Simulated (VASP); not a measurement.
Wanted: the native input for a VASP 6.6.1 run.

* Task: electric field gradients
* Functional: PBE
* Potentials or basis: VASP PAW PBE potentials, release 64 (Cs_sv, O, Br)
* Cutoff: 520 eV
* k mesh: 2 × 2 × 2
* Occupations: fermi-dirac, width 0.01 eV
* Spin: no spin polarisation
* Dipole correction: no
* Further INCAR settings: LREAL = Auto; ALGO = Fast; EDIFF = 1e-08; NBANDS = 150

The structure of Cs16Br15O (a cell with a defect) lies in POSCAR:

```
Cs16Br15O
1.0
    0.0000000000      8.6512444400      8.6512444400
    8.6512444400      0.0000000000      8.6512444400
    8.6512444400      8.6512444400      0.0000000000
Cs O Br
16 1 15
Direct
    0.0000000000      0.0000000000      0.0000000000
    0.5000000000      0.0000000000      0.0000000000
    0.0000000000      0.5000000000      0.0000000000
    0.0000000000      0.0000000000      0.5000000000
    0.2500000000      0.2500000000      0.2500000000
    0.5000000000      0.5000000000      0.0000000000
    0.5000000000      0.0000000000      0.5000000000
    0.7500000000      0.2500000000      0.2500000000
    0.0000000000      0.5000000000      0.5000000000
    0.2500000000      0.7500000000      0.2500000000
    0.2500000000      0.2500000000      0.7500000000
    0.5000000000      0.5000000000      0.5000000000
    0.7500000000      0.7500000000      0.2500000000
    0.7500000000      0.2500000000      0.7500000000
    0.2500000000      0.7500000000      0.7500000000
    0.7500000000      0.7500000000      0.7500000000
    0.1250000000      0.1250000000      0.1250000000
    0.6250000000      0.1250000000      0.1250000000
    0.1250000000      0.6250000000      0.1250000000
    0.1250000000      0.1250000000      0.6250000000
    0.3750000000      0.3750000000      0.3750000000
    0.6250000000      0.6250000000      0.1250000000
    0.6250000000      0.1250000000      0.6250000000
    0.8750000000      0.3750000000      0.3750000000
    0.1250000000      0.6250000000      0.6250000000
    0.3750000000      0.8750000000      0.3750000000
    0.3750000000      0.3750000000      0.8750000000
    0.6250000000      0.6250000000      0.6250000000
    0.8750000000      0.8750000000      0.3750000000
    0.8750000000      0.3750000000      0.8750000000
    0.3750000000      0.8750000000      0.8750000000
    0.8750000000      0.8750000000      0.8750000000
```

The input as run:

INCAR

```
PREC = Accurate
ENCUT = 520
EDIFF = 1E-8
ISMEAR = -1
SIGMA = 0.01
LREAL = Auto
LASPH = T
NELM = 60
ALGO = Fast
ISIF = 2
LWAVE = F
LCHARG = F
GGA = PE
LEFG = T
NBANDS = 150
```

KPOINTS

```
Automatic mesh
0
Gamma
  2 2 2
```

Potentials or basis: VASP PAW PBE potentials, release 64 (Cs_sv, O, Br).

Launch:

```sh
$ cat potpaw_PBE.64/Cs_sv/POTCAR potpaw_PBE.64/O/POTCAR potpaw_PBE.64/Br/POTCAR > POTCAR
$ mpirun -np 1 vasp_std > vasp.out
```

It gave:

```
Pressure               : 0.4 GPa
Largest force          : 0.174 eV/Å
Band gap on the k mesh : none (metal or under the smearing width)
```

Caveat: an odd number of electrons without spin polarisation forces a metal; a magnetic or distorted state may lie lower.

Wall time 31 min on 1 thread of Intel(R) Xeon(R) 6975P-C (Granite Rapids), on a shared host, peak memory 1.8 GiB.
